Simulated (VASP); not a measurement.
# BaAl2 (Fd-3m) in VASP: single point with PBEsol

Aim: the single point of BaAl2 with PBEsol.

Everything below comes from runs of VASP 6.6.1. Logs are shortened: lines on timing, memory, paths and dates and some standing lists are left out, and cuts for length are marked.

## Step 1: The cell of the first run

Symmetry: Fd-3m, No. 227, cubic system. The conventional cell has a = 8.530 Å, b = 8.530 Å, c = 8.530 Å, α = 90.00°, β = 90.00°, γ = 90.00°. Ba (site symmetry -43m) has 12 Al at 3.54 Å and 4 Ba at 3.69 Å within 4.6 Å. Within 4.0 Å of Al (site symmetry -3m) lie 6 Al at 3.02 Å and 6 Ba at 3.54 Å.

## Step 2: Single point, PBEsol

INCAR

```
PREC = Accurate
ENCUT = 520
EDIFF = 1E-6
ISMEAR = 1
SIGMA = 0.1
LREAL = False
LASPH = True
NELM = 60
ALGO = Normal
ISIF = 2
LWAVE = False
LCHARG = False
GGA = PS
NBANDS = 25
```

KPOINTS

```
regular mesh
0
Gamma
  5 5 5
```

POSCAR

```
BaAl2
1.0
    0.0000000000      4.2650620000      4.2650620000
    4.2650620000      0.0000000000      4.2650620000
    4.2650620000      4.2650620000      0.0000000000
Ba Al
2 4
Direct
    0.5000000000      0.5000000000      0.5000000000
    0.7500000000      0.7500000000      0.7500000000
    0.1250000000      0.1250000000      0.1250000000
    0.6250000000      0.1250000000      0.1250000000
    0.1250000000      0.6250000000      0.1250000000
    0.1250000000      0.1250000000      0.6250000000
```

Potentials or basis: VASP PAW PBE potentials, release 64 (Ba_sv, Al).

On the command line:

```console
$ cat potpaw_PBE.64/Ba_sv/POTCAR potpaw_PBE.64/Al/POTCAR > POTCAR
$ mpirun -np 1 vasp_std > vasp.out
```

OUTCAR:

```text
PREC = Accurate
   ENCUT = 520
   EDIFF = 1E-6
   ISMEAR = 1
   LREAL = False
   LASPH = True
   NELM = 60
   ISIF = 2
   GGA = PS

 ion  position               nearest neighbor table
   1  0.500  0.500  0.500-   3 3.54   5 3.54   6 3.54   3 3.54   4 3.54   6 3.54   3 3.54   4 3.54
                             5 3.54   4 3.54   5 3.54   6 3.54   2 3.69   2 3.69   2 3.69   2 3.69
   2  0.750  0.750  0.750-   4 3.54   5 3.54   6 3.54   3 3.54   4 3.54   5 3.54   3 3.54   4 3.54
                             6 3.54   3 3.54   5 3.54   6 3.54   1 3.69   1 3.69   1 3.69   1 3.69
   3  0.125  0.125  0.125-   4 3.02   5 3.02   6 3.02   6 3.02   5 3.02   4 3.02   1 3.54   2 3.54
                             1 3.54   2 3.54   1 3.54   2 3.54
   4  0.625  0.125  0.125-   3 3.02   6 3.02   5 3.02   3 3.02   5 3.02   6 3.02   2 3.54   1 3.54
                             1 3.54   2 3.54   2 3.54   1 3.54
   5  0.125  0.625  0.125-   3 3.02   6 3.02   3 3.02   4 3.02   6 3.02   4 3.02   2 3.54   1 3.54
                             2 3.54   2 3.54   1 3.54   1 3.54
   6  0.125  0.125  0.625-   3 3.02   3 3.02   4 3.02   5 3.02   5 3.02   4 3.02   1 3.54   2 3.54
                             1 3.54   2 3.54   1 3.54   2 3.54

  LATTYP: Found a face centered cubic cell.
 ALAT       =     8.5301240000

  Lattice vectors:

 A1 = (   0.0000000000,   4.2650620000,   4.2650620000)
 A2 = (   4.2650620000,   0.0000000000,   4.2650620000)
 A3 = (   4.2650620000,   4.2650620000,   0.0000000000)

Analysis of symmetry for initial positions (statically):
=====================================================================
 Subroutine PRICEL returns:
 Original cell was already a primitive cell.

 Routine SETGRP: Setting up the symmetry group for a
 face centered cubic supercell.

 Subroutine GETGRP returns: Found 48 space group operations
 (whereof 24 operations were pure point group operations)
 out of a pool of 48 trial point group operations.

The static configuration has the point symmetry T_d .
 The point group associated with its full space group is O_h .

Analysis of symmetry for dynamics (positions and initial velocities):
=====================================================================
 Subroutine PRICEL returns:
 Original cell was already a primitive cell.

 Routine SETGRP: Setting up the symmetry group for a
 face centered cubic supercell.

 Subroutine GETGRP returns: Found 48 space group operations
 (whereof 24 operations were pure point group operations)
 out of a pool of 48 trial point group operations.

The dynamic configuration has the point symmetry T_d .
 The point group associated with its full space group is O_h .

 Subroutine INISYM returns: Found 48 space group operations
 (whereof 24 operations are pure point group operations),
 and found     1 'primitive' translations

----------------------------------------------------------------------------------------

                                     Primitive cell

  volume of cell :     155.1694

  direct lattice vectors                    reciprocal lattice vectors
     0.000000000  4.265062000  4.265062000    -0.117231590  0.117231590  0.117231590
     4.265062000  0.000000000  4.265062000     0.117231590 -0.117231590  0.117231590
     4.265062000  4.265062000  0.000000000     0.117231590  0.117231590 -0.117231590

  length of vectors
     6.031708525  6.031708525  6.031708525     0.203051070  0.203051070  0.203051070

  position of ions in fractional coordinates (direct lattice)
     0.500000000  0.500000000  0.500000000
     0.750000000  0.750000000  0.750000000
     0.125000000  0.125000000  0.125000000
     0.625000000  0.125000000  0.125000000
     0.125000000  0.625000000  0.125000000
     0.125000000  0.125000000  0.625000000

  ion indices of the primitive-cell ions
   primitive index   ion index
                 1           1
                 2           2
                 3           3
                 4           4
                 5           5
                 6           6

----------------------------------------------------------------------------------------

 KPOINTS: regular mesh

Automatic generation of k-mesh.
 Grid dimensions read from file:
 generate k-points for:    5    5    5

 Generating k-lattice:

  Cartesian coordinates                     Fractional coordinates (reciprocal lattice)
    -0.023446318  0.023446318  0.023446318     0.200000000  0.000000000  0.000000000
     0.023446318 -0.023446318  0.023446318     0.000000000  0.200000000  0.000000000
     0.023446318  0.023446318 -0.023446318     0.000000000  0.000000000  0.200000000

  Length of vectors
     0.040610214  0.040610214  0.040610214

  Shift w.r.t. Gamma in fractional coordinates (k-lattice)
     0.000000000  0.000000000  0.000000000

 Subroutine IBZKPT returns following result:
 ===========================================

 Found     10 irreducible k-points:

 Following reciprocal coordinates:
            Coordinates               Weight
  0.000000  0.000000  0.000000      1.000000
  0.200000  0.000000  0.000000      8.000000
  0.400000  0.000000  0.000000      8.000000
  0.200000  0.200000  0.000000      6.000000
  0.400000  0.200000  0.000000     24.000000
 -0.400000  0.200000  0.000000     24.000000
 -0.200000  0.200000  0.000000     12.000000
  0.400000  0.400000  0.000000      6.000000
 -0.400000  0.400000  0.000000     12.000000
 -0.400000  0.400000  0.200000     24.000000
   k-points           NKPTS =     10   k-points in BZ     NKDIM =     10   number of bands    NBANDS=     25
   number of dos      NEDOS =    301   number of ions     NIONS =      6
   total plane-waves  NPLWV = 110592
   dimension x,y,z NGX =    48 NGY =   48 NGZ =   48
   dimension x,y,z NGXF=    96 NGYF=   96 NGZF=   96
   ions per type =               2   4
   NGX,Y,Z   is equivalent  to a cutoff of  13.23, 13.23, 13.23 a.u.
   NGXF,Y,Z  is equivalent  to a cutoff of  26.46, 26.46, 26.46 a.u.
 SYSTEM =  unknown system
   PREC   = accura    normal or accurate (medium, high low for compatibility)
   ISTART =      0    job   : 0-new  1-cont  2-samecut
   ICHARG =      2    charge: 1-file 2-atom 10-const
   ISPIN  =      1    spin polarized calculation?
   LNONCOLLINEAR =      F non collinear calculations
   LSORBIT =      F    spin-orbit coupling
   LASPH  =      T    aspherical Exc in radial PAW
   ENCUT  =  520.0 eV  38.22 Ry    6.18 a.u.  11.21 11.21 11.21*2*pi/ulx,y,z
   NELM   =     60;   NELMIN=  2; NELMDL= -5     # of ELM steps
   EDIFF  = 0.1E-05   stopping-criterion for ELM
   LREAL  =      F    real-space projection
   EDIFFG = 0.1E-04   stopping-criterion for IOM
   NSW    =      0    number of steps for IOM
   IBRION =     -1    ionic relax: 0-MD 1-quasi-New 2-CG
   NFREE  =      0    steps in history (QN), initial steepest desc. (CG)
   ISIF   =      2    stress and relaxation
   ISYM   =      2    0-nonsym 1-usesym 2-fastsym
   POTIM  = 0.5000    time-step for ionic-motion
   TEBEG  =    0.0;   TEEND  =   0.0 temperature during run
   PSTRESS=    0.0 pullay stress
   NELECT =      32.0000    total number of electrons
   NUPDOWN=      -1.0000    fix difference up-down
   EMIN   =  10.00;   EMAX   =-10.00  energy-range for DOS
   EFERMI =   0.00;   METHOD = LEGACY
   ISMEAR =     1;   SIGMA  =   0.10  broadening in eV -4-tet -1-fermi 0-gaus
   EFERMI_NEDOS =   21; number of points for ismear=-14 and -15
   IALGO  =     38    algorithm
   IMIX   =      4    mixing-type and parameters
     AMIX     =   0.40;   BMIX     =  1.00
     AMIX_MAG =   1.60;   BMIX_MAG =  1.00
  volume/ion in A,a.u.               =      25.86       174.52
  Fermi-wavevector in a.u.,A,eV,Ry     =   0.967215  1.827770 12.728304  0.935504
  Thomas-Fermi vector in A             =   2.097081
   LORBIT       =      0    0 simple, 1 ext, 2 COOP (PROOUT), +10 PAW based schemes
   GGA     = PS    functional components
   LHFCALC =     F    Hartree Fock is set to
   AEXX    =    0.0000 exact exchange contribution
   IVDW    =     0    specifies the selected vdW correction
   LEPSILON=     F    determine dielectric tensor
   LRPA    =     F    only Hartree local field effects (RPA)
 non-spin polarized calculation
 Methfessel and Paxton  Order N= 1 SIGMA  =   0.10
  energy-cutoff  :      520.00
  volume of cell :      155.17
 maximum number of plane-waves:      4279
 NGX is ok and might be reduce to    48
   NGX = 23   NGY = 23   NGZ = 23

 number of electron      32.0000001 magnetization

 Free energy of the ion-electron system (eV)
  ---------------------------------------------------
  ext. energy  EPLUGINS =         0.00000000
  ---------------------------------------------------
  free energy    TOTEN  =       -21.94851366 eV

  energy without entropy =      -21.94152824  energy(sigma->0) =      -21.94618518

 E-fermi :   4.5574     XC(G=0):  -9.4908

 val. band max:        4.5123480743   @ k =  -0.4000   0.4000   0.0000
 cond. band min:       4.5578542698   @ k =  -0.4000   0.2000   0.0000
 fundamental gap:      0.0455061955
 Fermi energy:         4.5574238502

 k-point     1 :       0.0000    0.0000    0.0000
  band No.  band energies     occupation
      1     -23.2114      2.00000
      2     -22.9455      2.00000
      3      -8.7522      2.00000
      4      -8.7522      2.00000
      5      -8.7522      2.00000
      6      -8.1744      2.00000
[... 17 lines left out ...]
     24       9.4042      0.00000
     25       9.8628      0.00000

 k-point     2 :       0.2000    0.0000    0.0000
  band No.  band energies     occupation
      1     -23.1931      2.00000
      2     -22.9644      2.00000
      3      -8.7928      2.00000
      4      -8.7918      2.00000
      5      -8.7918      2.00000
      6      -8.1695      2.00000
[... 17 lines left out ...]
     24       8.5571      0.00000
     25       9.4685      0.00000
[... 194 lines left out ...]
     24       7.9171      0.00000
     25       8.5107      0.00000

 k-point    10 :      -0.4000    0.4000    0.2000
  band No.  band energies     occupation
      1     -23.1126      2.00000
      2     -23.0463      2.00000
      3      -8.9994      2.00000
      4      -8.9429      2.00000
      5      -8.5929      2.00000
      6      -8.3829      2.00000
[... 17 lines left out ...]
     24       7.8667      0.00000
     25       8.2644      0.00000

------------------------ aborting loop because EDIFF is reached ----------------------------------------

  FORCE on cell =-STRESS in cart. coord.  units (eV):
  Direction    XX          YY          ZZ          XY          YZ          ZX
  --------------------------------------------------------------------------------------
  -------------------------------------------------------------------------------------
  Total       -1.3259788     -1.3259788     -1.3259788     -0.0000000     -0.0000000      0.0000000
  in kB      -13.6911874    -13.6911874    -13.6911874     -0.0000000     -0.0000000      0.0000000
  external PRESSURE =     -13.6911874 kB  Pullay stress =       0.0000000 kB

 VOLUME and BASIS-vectors are now :
 -----------------------------------------------------------------------------
  energy-cutoff  :      520.00
  volume of cell :      155.17
      direct lattice vectors                 reciprocal lattice vectors
     0.000000000  4.265062000  4.265062000    -0.117231590  0.117231590  0.117231590
     4.265062000  0.000000000  4.265062000     0.117231590 -0.117231590  0.117231590
     4.265062000  4.265062000  0.000000000     0.117231590  0.117231590 -0.117231590

 POSITION                                       TOTAL-FORCE (eV/Angst)
 -----------------------------------------------------------------------------------
      4.26506      4.26506      4.26506         0.000000      0.000000      0.000000
      6.39759      6.39759      6.39759        -0.000000     -0.000000     -0.000000
      1.06627      1.06627      1.06627        -0.000000     -0.000000     -0.000000
      1.06627      3.19880      3.19880        -0.000000     -0.000000     -0.000000
      3.19880      1.06627      3.19880        -0.000000     -0.000000     -0.000000
      3.19880      3.19880      1.06627        -0.000000     -0.000000     -0.000000
 -----------------------------------------------------------------------------------
    total drift:                               -0.000000     -0.000000     -0.000000

  FREE ENERGIE OF THE ION-ELECTRON SYSTEM (eV)
  ---------------------------------------------------
  free  energy   TOTEN  =       -21.9485136584 eV

  energy  without entropy=      -21.9415282368  energy(sigma->0) =      -21.94618518
```

It took 45 s on 1 thread of AMD EPYC 7R13 (Zen 3), shared host; peak memory 0.29 GiB.

What came out:

```yaml
Free_energy: -21.9485 eV
Pressure: -1.4 GPa
Band_gap_on_the_k_mesh: zero (band 16 reaches 5.05 eV, above the bottom of band 17 at 3.17 eV)
```

Levels at points of the mesh, in eV from the Fermi level:
```csv
k point,band 14,band 15,band 16,band 17,band 18,band 19
"(0.00, 0.00, 0.00)",-1.63,-1.63,-1.39,-1.39,-1.39,2.08
```

Caveat: the PAW data sets were made with another functional, which shifts forces and pressure a little; spin-orbit coupling is left out, which moves the levels of the heavy elements.
